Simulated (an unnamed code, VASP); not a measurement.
# Cross-check of BaZrO3 between VASP and the unnamed code, part 2 of 2

Aim: how closely do two programs agree when they are given the same cell, functional and k mesh? The structure shown is the end of the unnamed-code relaxation below.

VASP 6.6.1 and the unnamed code.

So far: Set-up; the unnamed code: relaxation, HSE06.

### Step 3. VASP: single point, HSE06

Level of this step: HSE06; plane waves and PAW (Ba_sv, Zr_sv, O) (VASP).

The same cell, functional and mesh now go to VASP, with its own data sets.

Lines of VASP's logs that name or quote its potential files are left out.

The run reads the wave functions of an earlier VASP run, which isn't shown here.

INCAR

```
SYSTEM = BaZrO3
PREC = Accurate
ENCUT = 520
EDIFF = 1E-06
NELM = 100
ISMEAR = 0
SIGMA = 0.01
LREAL = .FALSE.
ALGO = Normal
LHFCALC = .TRUE.
AEXX = 0.25
GGA = PE
HFSCREEN = 0.208
LASPH = .TRUE.
NBANDS = 26
PRECFOCK = Fast
LORBIT = 11
LWAVE = .FALSE.
LCHARG = .FALSE.
KPAR = 8
ISIF = 2
```

POSCAR

```
BaZrO3
1.0
    4.1922621100      0.0000000000      0.0000000000
    0.0000000000      4.1922621100      0.0000000000
    0.0000000000      0.0000000000      4.1922621100
Ba Zr O
1 1 3
Direct
    0.0000000000      0.0000000000      0.0000000000
    0.5000000000      0.5000000000      0.5000000000
    0.0000000000      0.5000000000      0.5000000000
    0.5000000000      0.0000000000      0.5000000000
    0.5000000000      0.5000000000      0.0000000000
```

KPOINTS

```
Automatic mesh
0
Gamma
4 4 4
0 0 0
```

Potentials, in the order of the species: Ba_sv, Zr_sv and O (PBE family, release 64).

Launch:

```sh
mpirun -np 8 vasp_std
```

Numbers of over 12 decimals in the logs are rounded to 6 here.

The program printed:

```text
[banner, memory and clock lines left out]
running    8 mpi-ranks, on    1 nodes
 distrk:  each k-point on    1 cores,    8 groups
 distr:  one band on    1 cores,    1 groups

 POSCAR found type information on POSCAR BaZrO
 POSCAR found :  3 types and       5 ions
|                                                                             |
|           W    W    AA    RRRRR   N    N  II  N    N   GGGG   !!!           |
|           W    W   A  A   R    R  NN   N  II  NN   N  G    G  !!!           |
|           W    W  A    A  R    R  N N  N  II  N N  N  G       !!!           |
|           W WW W  AAAAAA  RRRRR   N  N N  II  N  N N  G  GGG   !            |
|           WW  WW  A    A  R   R   N   NN  II  N   NN  G    G                |
|           W    W  A    A  R    R  N    N  II  N    N   GGGG   !!!           |
|                                                                             |
|     For optimal performance we recommend to set                             |
|       NCORE = 2 up to number-of-cores-per-socket                            |
|     NCORE specifies how many cores store one orbital (NPAR=cpu/NCORE).      |
|     This setting can greatly improve the performance of VASP for DFT.       |
|     The default, NCORE=1 might be grossly inefficient on modern             |
|     multi-core architectures or massively parallel machines. Do your        |
|     Unfortunately you need to use the default for GW and RPA                |
|     calculations (for HF NCORE is supported but not extensively tested      |
|     yet).                                                                   |
|                                                                             |

 LDA part: xc-table for (Slater+PW92), standard interpolation
 found WAVECAR, reading the header
 POSCAR, INCAR and KPOINTS ok, starting setup
 FFT: planning ... GRIDC
 FFT: planning ... GRID_SOFT
 FFT: planning ... GRID
 reading WAVECAR
 the WAVECAR file was read successfully
 initial charge from wavefunction
 entering main loop
       N       E                     dE             d eps       ncg     rms          rms(c)
DAV:   1    -0.498326919472E+02   -0.49833E+02   -0.12076E+00   540   0.835E+00    0.283E+00
DAV:   2    -0.498178461650E+02    0.14846E-01   -0.83519E-02   634   0.243E+00    0.181E+00
DAV:   3    -0.498110382616E+02    0.68079E-02   -0.26163E-02   570   0.114E+00    0.924E-01
DAV:   4    -0.498101575205E+02    0.88074E-03   -0.33511E-03   714   0.384E-01    0.467E-01
DAV:   5    -0.498096859689E+02    0.47155E-03   -0.11057E-03   596   0.210E-01    0.237E-01
DAV:   6    -0.498096098488E+02    0.76120E-04   -0.13591E-04   612   0.840E-02    0.127E-01
DAV:   7    -0.498095760355E+02    0.33813E-04   -0.27543E-05   644   0.380E-02    0.710E-02
DAV:   8    -0.498095682059E+02    0.78296E-05   -0.10718E-05   680   0.232E-02    0.408E-02
DAV:   9    -0.498095660378E+02    0.21682E-05   -0.23312E-06   440   0.140E-02    0.232E-02
DAV:  10    -0.498095657572E+02    0.28053E-06   -0.10788E-06   378   0.968E-03
   1 F= -.49809566E+02 E0= -.49809566E+02  d E =-.803274E-25
```

From OUTCAR (step 3):

```text
ion  position               nearest neighbor table
   1  0.000  0.000  0.000-   3 2.96   4 2.96   5 2.96   3 2.96   4 2.96   3 2.96   5 2.96   3 2.96
                             4 2.96   5 2.96   4 2.96   5 2.96   2 3.63   2 3.63   2 3.63   2 3.63
   2  0.500  0.500  0.500-   3 2.10   4 2.10   5 2.10   5 2.10   4 2.10   3 2.10   1 3.63   1 3.63
                             1 3.63   1 3.63   1 3.63   1 3.63   1 3.63   1 3.63
   3  0.000  0.500  0.500-   2 2.10   2 2.10   1 2.96   1 2.96   1 2.96   1 2.96
   4  0.500  0.000  0.500-   2 2.10   2 2.10   1 2.96   1 2.96   1 2.96   1 2.96
   5  0.500  0.500  0.000-   2 2.10   2 2.10   1 2.96   1 2.96   1 2.96   1 2.96

  LATTYP: Found a simple cubic cell.
 ALAT       =     4.1922621100

 Subroutine GETGRP returns: Found 48 space group operations
 (whereof 48 operations were pure point group operations)

The static configuration has the point symmetry O_h .

 Found     10 irreducible k-points:

   k-points           NKPTS =     10   k-points in BZ     NKDIM =     64   number of bands    NBANDS=     26

   dimension x,y,z NGX =    32 NGY =   32 NGZ =   32
   dimension x,y,z NGXF=    64 NGYF=   64 NGZF=   64

   ENCUT  =  520.0 eV  38.22 Ry    6.18 a.u.   7.79  7.79  7.79*2*pi/ulx,y,z

   NELECT =      40.0000    total number of electrons

 k-points in reciprocal lattice and weights: Automatic mesh
   0.00000000  0.00000000  0.00000000       0.016
   0.25000000  0.00000000  0.00000000       0.094
   0.50000000  0.00000000  0.00000000       0.047
   0.25000000  0.25000000  0.00000000       0.188
   0.50000000  0.25000000  0.00000000       0.188
   0.50000000  0.50000000  0.00000000       0.047
   0.25000000  0.25000000  0.25000000       0.125
   0.50000000  0.25000000  0.25000000       0.188
   0.50000000  0.50000000  0.25000000       0.094
   0.50000000  0.50000000  0.50000000       0.016

  exchange ACFDT corr.  =         0.00000000  see jH, gK, PRB 81, 115126

 average (electrostatic) potential at core
       1 -30.1061       2 -73.4940       3 -63.0519       4 -63.0519       5 -63.0519

 E-fermi :   2.8188

 k-point     1 :       0.0000    0.0000    0.0000
  band No.  band energies     occupation
    ...
     16       1.6792      2.00000
     17       1.6792      2.00000
     18       2.4568      2.00000
     19       2.4568      2.00000
     20       2.4568      2.00000
     21       7.4141      0.00000
     22       7.4141      0.00000
     23       7.4141      0.00000
     24       8.8857      0.00000
     25       8.8857      0.00000
    ...

 k-point     2 :       0.2500    0.0000    0.0000
  band No.  band energies     occupation
    ...
     16       1.2375      2.00000
     17       1.3130      2.00000
     18       1.3794      2.00000
     19       2.2864      2.00000
     20       2.2864      2.00000
     21       7.6331      0.00000
     22       8.6817      0.00000
     23       8.6817      0.00000
     24       9.7878      0.00000
     25       9.8633      0.00000
    ...

 k-point     3 :       0.5000    0.0000    0.0000
  band No.  band energies     occupation
    ...
     16       0.9268      2.00000
     17       0.9268      2.00000
     18       0.9943      2.00000
     19       2.1808      2.00000
     20       2.1808      2.00000
     21       7.9003      0.00000
     22      10.1431      0.00000
     23      10.1431      0.00000
     24      10.7692      0.00000
     25      11.0443      0.00000
    ...

  Total        0.4775288      0.4775288      0.4775288      0.0000000      0.0000000      0.0000000
  in kB       10.3840040     10.3840040     10.3840040      0.0000000      0.0000000      0.0000000
  external PRESSURE =      10.3840040 kB  Pullay stress =       0.0000000 kB

  energy-cutoff  :      520.00
  volume of cell :       73.68
      direct lattice vectors                 reciprocal lattice vectors
     4.192262110  0.000000000  0.000000000     0.238534704  0.000000000  0.000000000
     0.000000000  4.192262110  0.000000000     0.000000000  0.238534704  0.000000000
     0.000000000  0.000000000  4.192262110     0.000000000  0.000000000  0.238534704

 POSITION                                       TOTAL-FORCE (eV/Angst)
 -----------------------------------------------------------------------------------
      0.00000      0.00000      0.00000         0.000000      0.000000      0.000000
      2.09613      2.09613      2.09613         0.000000      0.000000      0.000000
      0.00000      2.09613      2.09613         0.000000      0.000000      0.000000
      2.09613      0.00000      2.09613         0.000000      0.000000      0.000000
      2.09613      2.09613      0.00000         0.000000      0.000000      0.000000
 -----------------------------------------------------------------------------------
    total drift:                                0.000001     -0.000000      0.000000

  FREE ENERGIE OF THE ION-ELECTRON SYSTEM (eV)
  ---------------------------------------------------
  free  energy   TOTEN  =       -49.8095657572 eV

  energy  without entropy=      -49.8095657572  energy(sigma->0) =      -49.80956576

 total charge
# of ion       s       p       d       tot
------------------------------------------
    1        1.998   5.640   0.235   7.873
    2        2.196   6.092   1.322   9.610
    3        1.564   3.522   0.000   5.086
    4        1.564   3.522   0.000   5.086
    5        1.564   3.522   0.000   5.086
--------------------------------------------------
tot          8.887  22.297   1.557  32.741

[... 3 further parts left out ...]
```

The run ends at a pressure of 1.04 GPa.

### Step 4. Differences

Known differences besides the potentials themselves: exact exchange at q = 0 is treated differently, which shows on coarse meshes; VASP keeps PBE cores, the unnamed code makes them for the functional; fixed occupations in the unnamed code, narrow Gaussian smearing in VASP; the cutoff is 420 eV in the unnamed code and 520 eV in VASP; the unnamed code's pressure holds a Pulay correction, VASP's none; VASP takes a coarser grid for exact exchange (PRECFOCK = Fast). Total energies have different zeros and are not compared.

Compared:

```
              quantity  unnamed  VASP  difference
        pressure (GPa)    0.00   1.04       -1.04
gap on the k mesh (eV)   4.711  4.666      +0.045
```

A gap on the mesh is an upper bound, since the band edges may lie between its points.

### Step 5. Outcome

| Quantity | Value |
| --- | --- |
| difference in pressure (single point, HSE06) | -1.0 GPa |
| difference in gap on the k mesh (single point, HSE06) | 0.045 eV |

The difference in pressure is -1.0 GPa (single point, HSE06), at about the 1 GPa picked in this series as the mark of a large difference. What causes the difference of the single point, HSE06 pair stays open here. 1 further pair of this series is not shown here. Such differences can come from data sets, numerical settings and the points named under the comparisons, not from the functional's error against experiment.

[Lines on the potential files, build, host, timing and source positions are cut from VASP's logs without a mark.]

[Logs are printed without paths, hosts, clocks, repeated set-up lines and the standing remarks that a program may print on its own settings, such as how far it seeks lower states.]

[Hosts, paths, dates, database ids (printed as entryN), source tags and the programs' standing remarks are cut or masked in the printed files.]

[VASP runs that did not converge can be left out without a line of their own.]
